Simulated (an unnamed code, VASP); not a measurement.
# BaFe2S3: VASP beside the unnamed code, part 2 of 3

Wanted: the spread between two codes on one cell, functional and k mesh.  The cell comes out of the VASP series on this material, whose earlier steps may have relaxed, scaled or displaced it; both programs get it as it stands.

VASP 6.6.1 and the unnamed code.

So far. Step 2 (unnamed code: single point, r2SCAN with rVV10): The run ends at a pressure of -0.26 GPa, with forces up to 0.049 eV/Å.

In doubt: warnings of the run leave room for a lower electronic state (steps 2, 3), so energies may not be the lowest and differences between runs may mislead; on Fe and Co compounds r2SCAN can change the orbital order between nearby geometries, unless the shell is half filled, which bears on forces and vibrations.

## 3. VASP: single point, r2SCAN with rVV10

Level of this step: r2SCAN with rVV10, spin-polarised from a ferromagnetic start; plane waves and PAW (Ba_sv, Fe, S) (VASP).

The same cell, functional, mesh and smearing now go to VASP, with its own data sets and cutoff.

Lines of VASP's logs that name or quote its potential files are left out.

The input asks for a relaxation, which ended at its first step since no free force or stress exceeded the threshold; so it serves as a single point.

INCAR reads:

```
SYSTEM = BaFe2S3
PREC = Accurate
ENCUT = 400
EDIFF = 1E-06
NELM = 100
ISMEAR = 0
SIGMA = 0.05
LREAL = .FALSE.
ALGO = Normal
METAGGA = R2SCAN
LUSE_VDW = .TRUE.
IVDW_NL = 2
BPARAM = 11.95
CPARAM = 0.0093
LASPH = .TRUE.
NBANDS = 69
ISPIN = 2
MAGMOM = 0 0 3 3 3 3 0 0 0 0 0 0
LMAXMIX = 4
LORBIT = 11
LWAVE = .FALSE.
LCHARG = .FALSE.
KPAR = 4
NCORE = 2
IBRION = 2
NSW = 60
ISIF = 3
EDIFFG = -0.01
```

POSCAR reads:

```
BaFe2S3
1.0
    4.3911239071     -5.6567601445      0.0000000000
    4.3911239071      5.6567601445      0.0000000000
    0.0000000000      0.0000000000      5.3118836455
Ba Fe S
2 4 6
Direct
    0.3151726136      0.6848273864      0.2500000000
    0.6848273864      0.3151726136      0.7500000000
    0.8581544989      0.8581544989      0.0000000000
    0.1418455011      0.1418455011      0.5000000000
    0.1418455011      0.1418455011      0.0000000000
    0.8581544989      0.8581544989      0.5000000000
    0.8270045906      0.5925842256      0.2500000000
    0.1729954094      0.4074157744      0.7500000000
    0.5925842256      0.8270045906      0.7500000000
    0.4074157744      0.1729954094      0.2500000000
    0.8687308052      0.1312691948      0.2500000000
    0.1312691948      0.8687308052      0.7500000000
```

KPOINTS reads:

```
Automatic mesh
0
Gamma
3 3 4
0 0 0
```

Potentials, in the order of the species: Ba_sv, Fe and S (PBE family, release 64).

The run is started by

```console
$ mpirun -np 8 vasp_std
```

Numbers of over 12 decimals in the logs are rounded to 6 here.

The program printed:

```text
[banner, memory and clock lines left out]
running    8 mpi-ranks, on    1 nodes
 distrk:  each k-point on    2 cores,    4 groups
 distr:  one band on    2 cores,    1 groups

 POSCAR found type information on POSCAR BaFeS
 POSCAR found :  3 types and      12 ions
|                                                                             |
|               ----> ADVICE to this user running VASP <----                  |
|                                                                             |
|     You have switched on vdW-DFT.                                           |
|     This routine was written and supplied by Jiri Klimes. We recommend      |
|     that you carefully read and cite the following publications:            |
|       J. Klimes, D.R. Bowler, A. Michelides                                 |
|          J. Phys.: Cond Matt. 22 022201 (2010)                              |
|       J. Klimes, D.R. Bowler, A. Michelides                                 |
|          Phys. Rev. B. 83, 195131 (2011)                                    |
|     and references therein.                                                 |
|                                                                             |

|                                                                             |
|               ----> ADVICE to this user running VASP <----                  |
|                                                                             |
|     You enforced a specific xc type in the INCAR file but a different       |
|     [... a line on the potential file left out ...]
|     I HOPE YOU KNOW WHAT YOU ARE DOING!                                     |
|                                                                             |

 LDA part: xc-table for (None), standard interpolation
 POSCAR, INCAR and KPOINTS ok, starting setup
 FFT: planning ... GRIDC
 FFT: planning ... GRID_SOFT
 FFT: planning ... GRID
 WAVECAR not read
 entering main loop
       N       E                     dE             d eps       ncg     rms          rms(c)
Total rVV10 correction in eV:      1.9621156    99.4996742
Total rVV10 correction in eV:      1.9621156    99.4996742
Total rVV10 correction in eV:      1.9621156    99.4996742
Total rVV10 correction in eV:      1.9621156    99.4996742
DAV:   1     0.632552014184E+03    0.63255E+03   -0.30027E+04  3312   0.101E+03
DAV:   2    -0.905274680196E+02   -0.72308E+03   -0.67342E+03  3382   0.287E+02
DAV:   3    -0.188732468319E+03   -0.98205E+02   -0.93633E+02  4432   0.121E+02
DAV:   4    -0.194695179928E+03   -0.59627E+01   -0.58815E+01  4816   0.305E+01
DAV:   5    -0.194981426920E+03   -0.28625E+00   -0.28578E+00  5232   0.562E+00    0.339E+01
Total rVV10 correction in eV:      1.9385582    99.4996721
Total rVV10 correction in eV:      1.9385582    99.4996721
Total rVV10 correction in eV:      1.9385582    99.4996721
Total rVV10 correction in eV:      1.9385582    99.4996721
DAV:   6    -0.192576265316E+03    0.24052E+01   -0.15951E+02  4893   0.113E+02    0.732E+01
Total rVV10 correction in eV:      1.9686981    99.4996719
Total rVV10 correction in eV:      1.9686981    99.4996719
Total rVV10 correction in eV:      1.9686981    99.4996719
Total rVV10 correction in eV:      1.9686981    99.4996719
DAV:   7    -0.167635141873E+03    0.24941E+02   -0.68799E+01  4290   0.927E+01    0.203E+01
Total rVV10 correction in eV:      2.0012717    99.4996719
Total rVV10 correction in eV:      2.0012717    99.4996719
Total rVV10 correction in eV:      2.0012717    99.4996719
Total rVV10 correction in eV:      2.0012717    99.4996719
DAV:   8    -0.170224954546E+03   -0.25898E+01   -0.13087E+01  4608   0.130E+01    0.110E+01
Total rVV10 correction in eV:      2.0557088    99.4996719
Total rVV10 correction in eV:      2.0557088    99.4996719
Total rVV10 correction in eV:      2.0557088    99.4996719
Total rVV10 correction in eV:      2.0557088    99.4996719
DAV:   9    -0.169937887882E+03    0.28707E+00   -0.18698E+00  4880   0.100E+01    0.566E+00
Total rVV10 correction in eV:      2.0689321    99.4996720
Total rVV10 correction in eV:      2.0689321    99.4996720
Total rVV10 correction in eV:      2.0689321    99.4996720
Total rVV10 correction in eV:      2.0689321    99.4996720
DAV:  10    -0.170129756406E+03   -0.19187E+00   -0.81366E-01  4976   0.604E+00    0.508E+00
Total rVV10 correction in eV:      2.0661741    99.4996719
Total rVV10 correction in eV:      2.0661741    99.4996719
Total rVV10 correction in eV:      2.0661741    99.4996719
Total rVV10 correction in eV:      2.0661741    99.4996719
DAV:  11    -0.170165041449E+03   -0.35285E-01   -0.10898E-01  4656   0.185E+00    0.324E+00
Total rVV10 correction in eV:      2.0636780    99.4996719
Total rVV10 correction in eV:      2.0636780    99.4996719
Total rVV10 correction in eV:      2.0636780    99.4996719
Total rVV10 correction in eV:      2.0636780    99.4996719
DAV:  12    -0.170187481354E+03   -0.22440E-01   -0.57620E-02  4824   0.168E+00    0.182E+00
Total rVV10 correction in eV:      2.0629578    99.4996719
Total rVV10 correction in eV:      2.0629578    99.4996719
Total rVV10 correction in eV:      2.0629578    99.4996719
Total rVV10 correction in eV:      2.0629578    99.4996719
DAV:  13    -0.170185008702E+03    0.24727E-02   -0.21113E-02  5080   0.123E+00    0.923E-01
Total rVV10 correction in eV:      2.0627851    99.4996719
Total rVV10 correction in eV:      2.0627851    99.4996719
Total rVV10 correction in eV:      2.0627851    99.4996719
Total rVV10 correction in eV:      2.0627851    99.4996719
DAV:  14    -0.170185142625E+03   -0.13392E-03   -0.88785E-03  5112   0.830E-01    0.371E-01
Total rVV10 correction in eV:      2.0647047    99.4996719
Total rVV10 correction in eV:      2.0647047    99.4996719
Total rVV10 correction in eV:      2.0647047    99.4996719
Total rVV10 correction in eV:      2.0647047    99.4996719
DAV:  15    -0.170185238675E+03   -0.96050E-04   -0.27929E-03  5216   0.536E-01    0.144E-01
Total rVV10 correction in eV:      2.0655075    99.4996719
Total rVV10 correction in eV:      2.0655075    99.4996719
Total rVV10 correction in eV:      2.0655075    99.4996719
Total rVV10 correction in eV:      2.0655075    99.4996719
DAV:  16    -0.170185286614E+03   -0.47939E-04   -0.11570E-03  4664   0.261E-01    0.798E-02
Total rVV10 correction in eV:      2.0655728    99.4996719
Total rVV10 correction in eV:      2.0655728    99.4996719
Total rVV10 correction in eV:      2.0655728    99.4996719
Total rVV10 correction in eV:      2.0655728    99.4996719
DAV:  17    -0.170185298971E+03   -0.12357E-04   -0.10737E-04  4760   0.484E-02    0.619E-02
Total rVV10 correction in eV:      2.0657019    99.4996719
Total rVV10 correction in eV:      2.0657019    99.4996719
Total rVV10 correction in eV:      2.0657019    99.4996719
Total rVV10 correction in eV:      2.0657019    99.4996719
DAV:  18    -0.170185301646E+03   -0.26751E-05   -0.10234E-05  4376   0.190E-02    0.412E-02
Total rVV10 correction in eV:      2.0656751    99.4996719
Total rVV10 correction in eV:      2.0656751    99.4996719
Total rVV10 correction in eV:      2.0656751    99.4996719
Total rVV10 correction in eV:      2.0656751    99.4996719
DAV:  19    -0.170185300332E+03    0.13136E-05   -0.99903E-06  4528   0.313E-02    0.180E-02
Total rVV10 correction in eV:      2.0657118    99.4996719
Total rVV10 correction in eV:      2.0657118    99.4996719
Total rVV10 correction in eV:      2.0657118    99.4996719
Total rVV10 correction in eV:      2.0657118    99.4996719
DAV:  20    -0.170185300896E+03   -0.56385E-06   -0.50604E-06  4104   0.200E-02
Total rVV10 correction in eV:      2.0657375    99.4996719
Total rVV10 correction in eV:      2.0657375    99.4996719
Total rVV10 correction in eV:      2.0657375    99.4996719
Total rVV10 correction in eV:      2.0657375    99.4996719
Total rVV10 correction in eV:      2.0657117    99.4996719
Total rVV10 correction in eV:      2.0657117    99.4996719
Total rVV10 correction in eV:      2.0657117    99.4996719
Total rVV10 correction in eV:      2.0657117    99.4996719
   1 F= -.17018530E+03 E0= -.17018365E+03  d E =-.170185E+03  mag=    15.0451
 curvature:   0.00 expect dE= 0.000E+00 dE for cont linesearch  0.000E+00
 trial: gam= 0.00000 g(F)=  0.290E-04 g(S)=  0.797E-05 ort = 0.000E+00 (trialstep = 0.100E+01)
 search vector abs. value=  0.370E-04
 reached required accuracy - stopping structural energy minimisation
```

Parts of OUTCAR (step 3):

```text
ion  position               nearest neighbor table
   1  0.315  0.685  0.250-   8 3.32   9 3.32   8 3.32   9 3.32  12 3.37  12 3.37   7 3.39  10 3.39

  LATTYP: Found a base centered orthorhombic cell.
 ALAT       =     8.7822478142
 B/A-ratio  =     1.2882260360
 C/A-ratio  =     0.6048432882

 Subroutine GETGRP returns: Found  8 space group operations
 (whereof  4 operations were pure point group operations)

The static configuration has the point symmetry C_2h.
 The point group associated with its full space group is D_2h.

 Found     12 irreducible k-points:

   k-points           NKPTS =     12   k-points in BZ     NKDIM =     12   number of bands    NBANDS=     69

   dimension x,y,z NGX =    48 NGY =   48 NGZ =   36
   dimension x,y,z NGXF=    96 NGYF=   96 NGZF=   72

   ENCUT  =  400.0 eV  29.40 Ry    5.42 a.u.  11.68 11.68  8.66*2*pi/ulx,y,z

   NELECT =      88.0000    total number of electrons

 k-points in reciprocal lattice and weights: Automatic mesh
   0.00000000  0.00000000  0.00000000       0.028
   0.33333333  0.00000000  0.00000000       0.111
   0.33333333  0.33333333  0.00000000       0.056
  -0.33333333  0.33333333  0.00000000       0.056
   0.00000000  0.00000000  0.25000000       0.056
   0.33333333  0.00000000  0.25000000       0.222
   0.33333333  0.33333333  0.25000000       0.111
  -0.33333333  0.33333333  0.25000000       0.111
   0.00000000  0.00000000  0.50000000       0.028
   0.33333333  0.00000000  0.50000000       0.111
   0.33333333  0.33333333  0.50000000       0.056
  -0.33333333  0.33333333  0.50000000       0.056

 average (electrostatic) potential at core
       1 -41.2338       2 -41.2338       3 -51.0602       4 -51.0602       5 -51.0602
       6 -51.0602       7 -90.0702       8 -90.0702       9 -90.0702      10 -90.0702
      11 -90.8716      12 -90.8716

 E-fermi :   3.7432

 spin component 1
 k-point     1 :       0.0000    0.0000    0.0000
  band No.  band energies     occupation
    ...
     47       2.5267      1.00000
     48       2.8020      1.00000
     49       3.0923      1.00000
     50       3.5839      1.00000
     51       3.7104      0.82328
     52       4.2493      0.00000
     53       6.4882      0.00000
     54       6.8766      0.00000
     55       6.9392      0.00000
     56       7.2743      0.00000
    ...

 k-point     2 :       0.3333    0.0000    0.0000
  band No.  band energies     occupation
    ...
     47       2.5668      1.00000
     48       2.6121      1.00000
     49       3.0482      1.00000
     50       3.2925      1.00000
     51       3.4033      1.00000
     52       4.0466      0.00000
     53       6.9291      0.00000
     54       7.4278      0.00000
     55       7.4686      0.00000
     56       7.4692      0.00000
    ...

 k-point     3 :       0.3333    0.3333    0.0000
  band No.  band energies     occupation
    ...
     48       2.7887      1.00000
     49       2.7917      1.00000
     50       3.1634      1.00000
     51       3.2932      1.00000
     52       3.6448      0.99730
     53       7.2468      0.00000
     54       7.4251      0.00000
     55       7.8506      0.00000
     56       7.9365      0.00000
     57       8.0422      0.00000
    ...

 k-point     4 :      -0.3333    0.3333    0.0000
  band No.  band energies     occupation
    ...
     47       2.3639      1.00000
     48       2.6313      1.00000
     49       2.6916      1.00000
     50       2.9335      1.00000
     51       3.4603      1.00000
     52       3.8498      0.00129
     53       7.0474      0.00000
     54       7.1597      0.00000
     55       7.8928      0.00000
     56       7.9109      0.00000
    ...

 k-point     5 :       0.0000    0.0000    0.2500
  band No.  band energies     occupation
    ...
     47       2.8131      1.00000
     48       2.8306      1.00000
     49       3.1159      1.00000
     50       3.2116      1.00000
     51       3.6389      0.99842
     52       4.0000      0.00000
     53       7.0164      0.00000
     54       7.0222      0.00000
     55       7.1049      0.00000
     56       7.3458      0.00000
    ...

 k-point     6 :       0.3333    0.0000    0.2500
  band No.  band energies     occupation
    ...
     47       2.6465      1.00000
     48       2.8012      1.00000
     49       3.1189      1.00000
     50       3.2944      1.00000
     51       3.5195      1.00000
     52       3.8934      0.00001
     53       6.9653      0.00000
     54       7.3374      0.00000
     55       7.5935      0.00000
     56       7.6531      0.00000
    ...

  Total       -0.0299794      0.0070043      0.0321771      0.0000000     -0.0000000      0.0000000
  in kB       -0.1820165      0.0425260      0.1953599      0.0000000     -0.0000000      0.0000000
  external PRESSURE =       0.0186231 kB  Pullay stress =       0.0000000 kB

  energy-cutoff  :      400.00
  volume of cell :      263.89
      direct lattice vectors                 reciprocal lattice vectors
     4.391123907 -5.656760144  0.000000000     0.113866065 -0.088389818  0.000000000
     4.391123907  5.656760144  0.000000000     0.113866065  0.088389818  0.000000000
     0.000000000  0.000000000  5.311883646     0.000000000  0.000000000  0.188257136

 POSITION                                       TOTAL-FORCE (eV/Angst)
 -----------------------------------------------------------------------------------
      4.39112      2.09105      1.32797         0.000000     -0.008412     -0.000000
      4.39112     -2.09105      3.98391         0.000000      0.008412      0.000000
      7.53653      0.00000      0.00000        -0.007914      0.000000     -0.000000
      1.24572      0.00000      2.65594         0.007914      0.000000     -0.000000
      1.24572      0.00000      0.00000         0.007914      0.000000     -0.000000
      7.53653      0.00000      2.65594        -0.007914      0.000000     -0.000000
      6.23359     -1.32606      1.32797        -0.001889      0.005686     -0.000000
      2.54866      1.32606      3.98391         0.001889     -0.005686      0.000000
      6.23359      1.32606      3.98391        -0.001889     -0.005686     -0.000000
      2.54866     -1.32606      1.32797         0.001889      0.005686     -0.000000
      4.39112     -4.17164      1.32797         0.000000      0.005744     -0.000000
      4.39112      4.17164      3.98391         0.000000     -0.005744      0.000000
 -----------------------------------------------------------------------------------
    total drift:                                0.000000     -0.000000     -0.000000

  FREE ENERGIE OF THE ION-ELECTRON SYSTEM (eV)
  ---------------------------------------------------
  free  energy   TOTEN  =      -170.1853008962 eV

  energy  without entropy=     -170.1820012190  energy(sigma->0) =     -170.18365106

 reached required accuracy - stopping structural energy minimisation

 total charge
# of ion       s       p       d       tot
------------------------------------------
    1        2.004   5.618   0.197   7.819
    2        2.004   5.618   0.197   7.819
    3        0.402   0.530   6.137   7.069
    4        0.402   0.530   6.137   7.069
    5        0.402   0.530   6.137   7.069
    6        0.402   0.530   6.137   7.069
    7        1.320   2.431   0.000   3.750
    8        1.320   2.431   0.000   3.750
    9        1.320   2.431   0.000   3.750
   10        1.320   2.431   0.000   3.750
   11        1.324   2.411   0.000   3.735
   12        1.324   2.411   0.000   3.735
--------------------------------------------------
tot         13.543  27.901  24.943  66.387

 magnetization (x)
# of ion       s       p       d       tot
------------------------------------------
    1        0.003   0.004   0.020   0.026
    2        0.003   0.004   0.020   0.026
    3        0.021   0.032   3.200   3.253
    4        0.021   0.032   3.200   3.253
    5        0.021   0.032   3.200   3.253
    6        0.021   0.032   3.200   3.253
    7        0.012   0.166   0.000   0.178
    8        0.012   0.166   0.000   0.178
    9        0.012   0.166   0.000   0.178
   10        0.012   0.166   0.000   0.178
   11        0.015   0.142   0.000   0.156
   12        0.015   0.142   0.000   0.156
--------------------------------------------------
tot          0.164   1.084  12.839  14.087

[... 6 further parts left out ...]
```

The magnetic state follows from one typed start and may not be the lowest. Experiment finds antiferromagnetic order in this phase (below 119 K, arxiv:1507.05864), so this ferromagnetic run describes another state. The k-mesh is coarse for a metal. Harder data sets than Ba_sv exist (the GW ones), and pressures, volumes and forces can shift noticeably with them. The PAW data sets were made with PBE, which is usual practice but a small mismatch for other functionals. The run keeps the 8 symmetry operations of its start, so it cannot find a distortion of lower symmetry.

## 4. Comparison

Known differences besides the PAW data sets themselves: VASP keeps PBE cores, the unnamed code makes them for the functional; the data sets hold 120 valence electrons in the unnamed code (default PAW (the set named soft_2) files) and 88 in VASP; the cutoff is 500 eV in the unnamed code and 400 eV in VASP; site moments are counted in spheres of each program's own size. Total energies have different zeros and are not compared.

The two programs side by side:

| quantity | unnamed code | VASP | difference |
| --- | --- | --- | --- |
| pressure (GPa) | -0.26 | 0.00 | -0.26 |
| total moment (μB) | 15.05 | 15.05 | +0.01 |
| moment on Fe4 (μB) | 3.18 | 3.25 | -0.07 |
| moment on Fe3 (μB) | 3.18 | 3.25 | -0.07 |
| moment on Fe6 (μB) | 3.18 | 3.25 | -0.07 |
| moment on Fe5 (μB) | 3.18 | 3.25 | -0.07 |
| moment on S7 (μB) | 0.18 | 0.18 | 0.00 |
| moment on S8 (μB) | 0.18 | 0.18 | 0.00 |
| moment on S10 (μB) | 0.18 | 0.18 | 0.00 |
| moment on S9 (μB) | 0.18 | 0.18 | 0.00 |

At this near-relaxed geometry the largest component of a force difference is 43 meV/Å. The unnamed code's pressure holds a Pulay correction of 0.06 GPa; VASP's holds none.

## 5. Looking for the cause

The difference is large enough to ask for its cause, so further runs change the set-up of one program at a time, as the table lists.

| run | r.m.s. force difference (meV/Å) |
| --- | --- |
| as above | 20 |
| cores kept as stored, as VASP does | 19 |
| unnamed code's larger PAW set (cutoff 1060 eV) | 20 |
| norm-conserving potentials (cutoff 1225 eV) | 12 |

Wall times of the further runs, in the table's order: the unnamed code 55 s, the unnamed code 3.3 min and the unnamed code 2.7 min, on 4 threads of Arm Neoverse V1, shared host.

(Part 2 of 3 ends here.)

[Lines on the potential files, build, host, timing and source positions are cut from VASP's logs without a mark.]

[Logs are printed without paths, hosts, clocks, repeated set-up lines and the standing remarks that a program may print on its own settings, such as how far it seeks lower states.]

[Hosts, paths, dates, database ids (printed as entryN), source tags and the programs' standing remarks are cut or masked in the printed files.]
